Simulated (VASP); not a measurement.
# Na8Cd4Cl15 (a cell with a defect) in VASP: single point with PBEsol

Aim: the single point of Na8Cd4Cl15 (a cell with a defect) with PBEsol.

Program: VASP 6.6.1. These are calculated values, not measurements. Logs are shortened: lines on timing, memory, paths and dates and some standing lists are left out, and cuts for length are marked.

## (1) The cell of the first run

The cell holds a defect, 27 atoms: a = 6.983 Å, b = 11.869 Å, c = 7.833 Å, α = 90.00°, β = 90.00°, γ = 90.00°.

## (2) Single point, PBEsol

INCAR reads:

```
  PREC = Accurate
  ENCUT = 520
  EDIFF = 1E-7
  ISMEAR = 0
  SIGMA = 0.01
  LREAL = Auto
  LASPH = T
  NELM = 80
  ALGO = Normal
  ISIF = 2
  LWAVE = F
  LCHARG = F
  GGA = PS
  NELECT = 210.0
  NBANDS = 124
```

KPOINTS reads:

```
regular mesh
0
Gamma
  1 1 1
```

POSCAR reads:

```
Na8Cd4Cl15
1.0
    6.9828177261      0.0000000000      0.0000000000
    0.0000000000     11.8686203615      0.0000000000
    0.0000000000      0.0000000000      7.8329796640
Na Cd Cl
8 4 15
Direct
    0.0519246529      0.7036917847      0.2580770397
    0.9493254580      0.3105954603      0.2495896803
    0.4419576304      0.2101260828      0.2452771263
    0.5400489113      0.7770140734      0.2616733535
    0.0518988102      0.7053572136      0.7427962260
    0.9498314188      0.3116668372      0.7518045138
    0.4422803350      0.2096246275      0.7556837161
    0.5409467004      0.7760916345      0.7391950523
    0.4956631301      0.5031622569      0.0005160575
   -0.0095389525      0.0032425824      0.0002832078
    0.6098307038      0.4092650329      0.5004272138
    0.0039037188      0.0065324475      0.5003358915
    0.7368640201      0.5726767576      0.2369602628
    0.2810654768      0.4265918068      0.2449017974
    0.1664312949      0.1864726248      0.0003869313
    0.8098828629      0.8235109302      0.0004011943
    0.6764931947      0.3132588338      0.0006928415
    0.3150505393      0.6919875781      0.0002467686
    0.2255191369      0.9345525506      0.2511101661
    0.7753172581      0.0855470534      0.2590309785
    0.7392980981      0.5719684445      0.7646873878
    0.2834321740      0.4261134369      0.7549924312
    0.1725330916      0.1988963990      0.5004715330
    0.8214124786      0.8213518501      0.5003370488
    0.3186342571      0.6793649239      0.5006110668
    0.2258895938      0.9346542046      0.7495769734
    0.7758096978      0.0858193646      0.7417514887
```

Potentials or basis: VASP PAW PBE potentials, release 64 (Na_pv, Cd, Cl).

Run with:

```sh
$ cat potpaw_PBE.64/Na_pv/POTCAR potpaw_PBE.64/Cd/POTCAR potpaw_PBE.64/Cl/POTCAR > POTCAR
$ mpirun -np 1 vasp_gam > vasp.out
```

OUTCAR:

```text
PREC = Accurate
   ENCUT = 520
   EDIFF = 1E-7
   ISMEAR = 0
   LREAL = Auto
   LASPH = T
   NELM = 80
   ISIF = 2
   GGA = PS
   NELECT = 210.0

 ion  position               nearest neighbor table
   1  0.052  0.704  0.258-  25 2.68  13 2.70
   2  0.949  0.311  0.250-  14 2.69  17 2.73
   3  0.442  0.210  0.245-
   4  0.540  0.777  0.262-  25 2.69
   5  0.052  0.705  0.743-  25 2.68  21 2.70
   6  0.950  0.312  0.752-  22 2.70  17 2.73
   7  0.442  0.210  0.756-
   8  0.541  0.776  0.739-  25 2.69
   9  0.496  0.503  0.001-  18 2.57  17 2.58  22 2.59  14 2.60  13 2.64  21 2.64
  10  0.990  0.003  0.000-  16 2.48  15 2.50  19 2.69  26 2.69  27 2.70  20 2.71
  11  0.610  0.409  0.500-  13 2.97  21 2.97  22 3.03  14 3.05
  12  0.004  0.007  0.500-  24 2.54  23 2.57  19 2.63  26 2.63  27 2.65  20 2.65
  13  0.737  0.573  0.237-   9 2.64   1 2.70  11 2.97
  14  0.281  0.427  0.245-   9 2.60   2 2.69  11 3.05
  15  0.166  0.186  0.000-  10 2.50
  16  0.810  0.824  0.000-  10 2.48
  17  0.676  0.313  0.001-   9 2.58   2 2.73   6 2.73
  18  0.315  0.692  0.000-   9 2.57
  19  0.226  0.935  0.251-  12 2.63  10 2.69
  20  0.775  0.086  0.259-  12 2.65  10 2.71
  21  0.739  0.572  0.765-   9 2.64   5 2.70  11 2.97
  22  0.283  0.426  0.755-   9 2.59   6 2.70  11 3.03
  23  0.173  0.199  0.500-  12 2.57
  24  0.821  0.821  0.500-  12 2.54
  25  0.319  0.679  0.501-   1 2.68   5 2.68   8 2.69   4 2.69
  26  0.226  0.935  0.750-  12 2.63  10 2.69
  27  0.776  0.086  0.742-  12 2.65  10 2.70

  LATTYP: Found a simple orthorhombic cell.
 ALAT       =     6.9828177261
 B/A-ratio  =     1.1217505556
 C/A-ratio  =     1.6996892697

  Lattice vectors:

 A1 = (  -6.9828177261,   0.0000000000,   0.0000000000)
 A2 = (   0.0000000000,   0.0000000000,   7.8329796640)
 A3 = (   0.0000000000,  11.8686203615,   0.0000000000)

Analysis of symmetry for initial positions (statically):
=====================================================================
 Subroutine PRICEL returns:
 Original cell was already a primitive cell.

 Routine SETGRP: Setting up the symmetry group for a
 simple orthorhombic supercell.

 Subroutine GETGRP returns: Found  1 space group operations
 (whereof  1 operations were pure point group operations)
 out of a pool of  8 trial point group operations.

The static configuration has the point symmetry C_1 .

Analysis of symmetry for dynamics (positions and initial velocities):
=====================================================================
[... 142 lines left out ...]
   ISIF   =      2    stress and relaxation
   ISYM   =      2    0-nonsym 1-usesym 2-fastsym
   POTIM  = 0.5000    time-step for ionic-motion
   TEBEG  =    0.0;   TEEND  =   0.0 temperature during run
   PSTRESS=    0.0 pullay stress
   NELECT =     210.0000    total number of electrons
   NUPDOWN=      -1.0000    fix difference up-down
   EMIN   =  10.00;   EMAX   =-10.00  energy-range for DOS
   EFERMI =   0.00;   METHOD = LEGACY
   ISMEAR =     0;   SIGMA  =   0.01  broadening in eV -4-tet -1-fermi 0-gaus
   EFERMI_NEDOS =   21; number of points for ismear=-14 and -15
   IALGO  =     38    algorithm
   IMIX   =      4    mixing-type and parameters
     AMIX     =   0.40;   BMIX     =  1.00
     AMIX_MAG =   1.60;   BMIX_MAG =  1.00
  volume/ion in A,a.u.               =      24.04       162.25
  Fermi-wavevector in a.u.,A,eV,Ry     =   1.123816  2.123705 17.183652  1.262963
  Thomas-Fermi vector in A             =   2.260485
   LORBIT       =      0    0 simple, 1 ext, 2 COOP (PROOUT), +10 PAW based schemes
   GGA     = PS    functional components
   LHFCALC =     F    Hartree Fock is set to
   AEXX    =    0.0000 exact exchange contribution
   IVDW    =     0    specifies the selected vdW correction
   LEPSILON=     F    determine dielectric tensor
   LRPA    =     F    only Hartree local field effects (RPA)
 non-spin polarized calculation
 Gauss-broadening in eV      SIGMA  =   0.01
  energy-cutoff  :      520.00
  volume of cell :      649.17
 maximum number of plane-waves:      8749
 NGX is ok and might be reduce to    50
   NGX = 25   NGY = 45   NGZ = 29

 number of electron     209.9999976 magnetization

 Free energy of the ion-electron system (eV)
  ---------------------------------------------------
  ext. energy  EPLUGINS =         0.00000000
  ---------------------------------------------------
  free energy    TOTEN  =       -81.32922000 eV

  energy without entropy =      -81.32922000  energy(sigma->0) =      -81.32922000

 E-fermi :   1.2708     XC(G=0):  -8.5513

 val. band max:        1.1681453633   @ k =   0.0000   0.0000   0.0000
 cond. band min:       3.5966758931   @ k =   0.0000   0.0000   0.0000
 fundamental gap:      2.4285305298
 Fermi energy:         1.2708496110

 k-point     1 :       0.0000    0.0000    0.0000
  band No.  band energies     occupation
      1     -21.8789      2.00000
      2     -21.8650      2.00000
      3     -21.8639      2.00000
      4     -21.8561      2.00000
      5     -21.8514      2.00000
      6     -21.8488      2.00000
[... 109 lines left out ...]
    116       6.8381      0.00000
    117       6.8822      0.00000
 [bands above 117 left out]

------------------------ aborting loop because EDIFF is reached ----------------------------------------

  FORCE on cell =-STRESS in cart. coord.  units (eV):
  Direction    XX          YY          ZZ          XY          YZ          ZX
  --------------------------------------------------------------------------------------
  -------------------------------------------------------------------------------------
  Total        6.0143573     11.6525808     15.6961123      1.0153289     -0.0081417      0.0169174
  in kB       14.8436897     28.7590651     38.7386727      2.5058748     -0.0200940      0.0417529
  external PRESSURE =      27.4471425 kB  Pullay stress =       0.0000000 kB

 VOLUME and BASIS-vectors are now :
 -----------------------------------------------------------------------------
  energy-cutoff  :      520.00
  volume of cell :      649.17
      direct lattice vectors                 reciprocal lattice vectors
     6.982817726  0.000000000  0.000000000     0.143208664  0.000000000  0.000000000
     0.000000000 11.868620361  0.000000000     0.000000000  0.084255791  0.000000000
     0.000000000  0.000000000  7.832979664     0.000000000  0.000000000  0.127665338

 POSITION                                       TOTAL-FORCE (eV/Angst)
 -----------------------------------------------------------------------------------
      0.36258      8.35185      2.02151        -0.001046      0.005937     -0.002529
      6.62897      3.68634      1.95503        -0.001979      0.003400      0.003188
      3.08611      2.49391      1.92125         0.004068      0.001646      0.003773
      3.77106      9.22209      2.04968         0.002377      0.000565     -0.001345
      0.36240      8.37162      5.81831        -0.001546      0.001025      0.002470
      6.63250      3.69906      5.88887        -0.001401      0.003001     -0.003040
[... 19 lines left out ...]
      1.57735     11.09306      5.87142         0.033468     -0.017170     -0.002456
      5.41734      1.01856      5.81012        -0.032077      0.016656      0.005002
 -----------------------------------------------------------------------------------
    total drift:                                0.003144      0.003243     -0.000523

  FREE ENERGIE OF THE ION-ELECTRON SYSTEM (eV)
  ---------------------------------------------------
  free  energy   TOTEN  =       -81.3292199999 eV

  energy  without entropy=      -81.3292199999  energy(sigma->0) =      -81.32922000
```

OSZICAR:

```text
N       E                     dE             d eps       ncg     rms          rms(c)
DAV:   1     0.291155491526E+04    0.29116E+04   -0.10690E+05   248   0.186E+03
DAV:   2     0.458232378307E+03   -0.24533E+04   -0.23900E+04   272   0.490E+02
DAV:   3    -0.328407949151E+02   -0.49107E+03   -0.47373E+03   300   0.209E+02
[... 11 lines left out ...]
DAV:  15    -0.813292172432E+02   -0.59025E-05   -0.21992E-05   312   0.150E-02    0.118E-02
DAV:  16    -0.813292185984E+02   -0.13552E-05   -0.28457E-06   280   0.646E-03    0.727E-03
DAV:  17    -0.813292197911E+02   -0.11928E-05   -0.29078E-06   248   0.640E-03    0.240E-03
DAV:  18    -0.813292199550E+02   -0.16388E-06   -0.80777E-07   280   0.319E-03    0.203E-03
DAV:  19    -0.813292199999E+02   -0.44853E-07   -0.28550E-07   200   0.145E-03
   1 F= -.81329220E+02 E0= -.81329220E+02  d E =-.873650E-48
```

Wall time 2.5 min (1 thread of Intel Xeon Platinum 8259CL at 2.50GHz (Skylake/Cascade Lake), shared host); peak memory 0.58 GiB.

What came out:

| Property | Result |
| --- | --- |
| Free energy | -81.3292 eV |
| Largest force | 0.052 eV/Å |

Forces in eV/Å, atoms in the order of the input:
```
Na  -0.001  0.006 -0.003
Na  -0.002  0.003  0.003
Na   0.004  0.002  0.004
Na   0.002  0.001 -0.001
Na  -0.002  0.001  0.002
Na  -0.001  0.003 -0.003
Na   0.004  0.000 -0.003
Na   0.000  0.002  0.002
Cd   0.009  0.011 -0.001
Cd  -0.011  0.007  0.001
Cd   0.005 -0.010 -0.001
Cd   0.011  0.003  0.001
Cl   0.017  0.008  0.010
Cl  -0.022 -0.017  0.022
Cl   0.031  0.041  0.000
Cl  -0.027 -0.044  0.000
Cl   0.011 -0.030  0.000
Cl  -0.014  0.032 -0.001
Cl   0.032 -0.018  0.001
Cl  -0.033  0.017 -0.005
Cl   0.017  0.008 -0.011
Cl  -0.023 -0.014 -0.019
Cl   0.017  0.030  0.000
Cl  -0.027 -0.040  0.000
Cl   0.001 -0.003  0.000
Cl   0.033 -0.017 -0.002
Cl  -0.032  0.017  0.005
```

Caveat: the k points lie up to 0.90 Å⁻¹ apart; the cell carries a net charge on a neutralising background, which shifts energy and pressure; the cell is charged against a uniform background, so pressure and absolute levels hang on convention; the PAW data sets were made with another functional, which shifts forces and pressure a little.
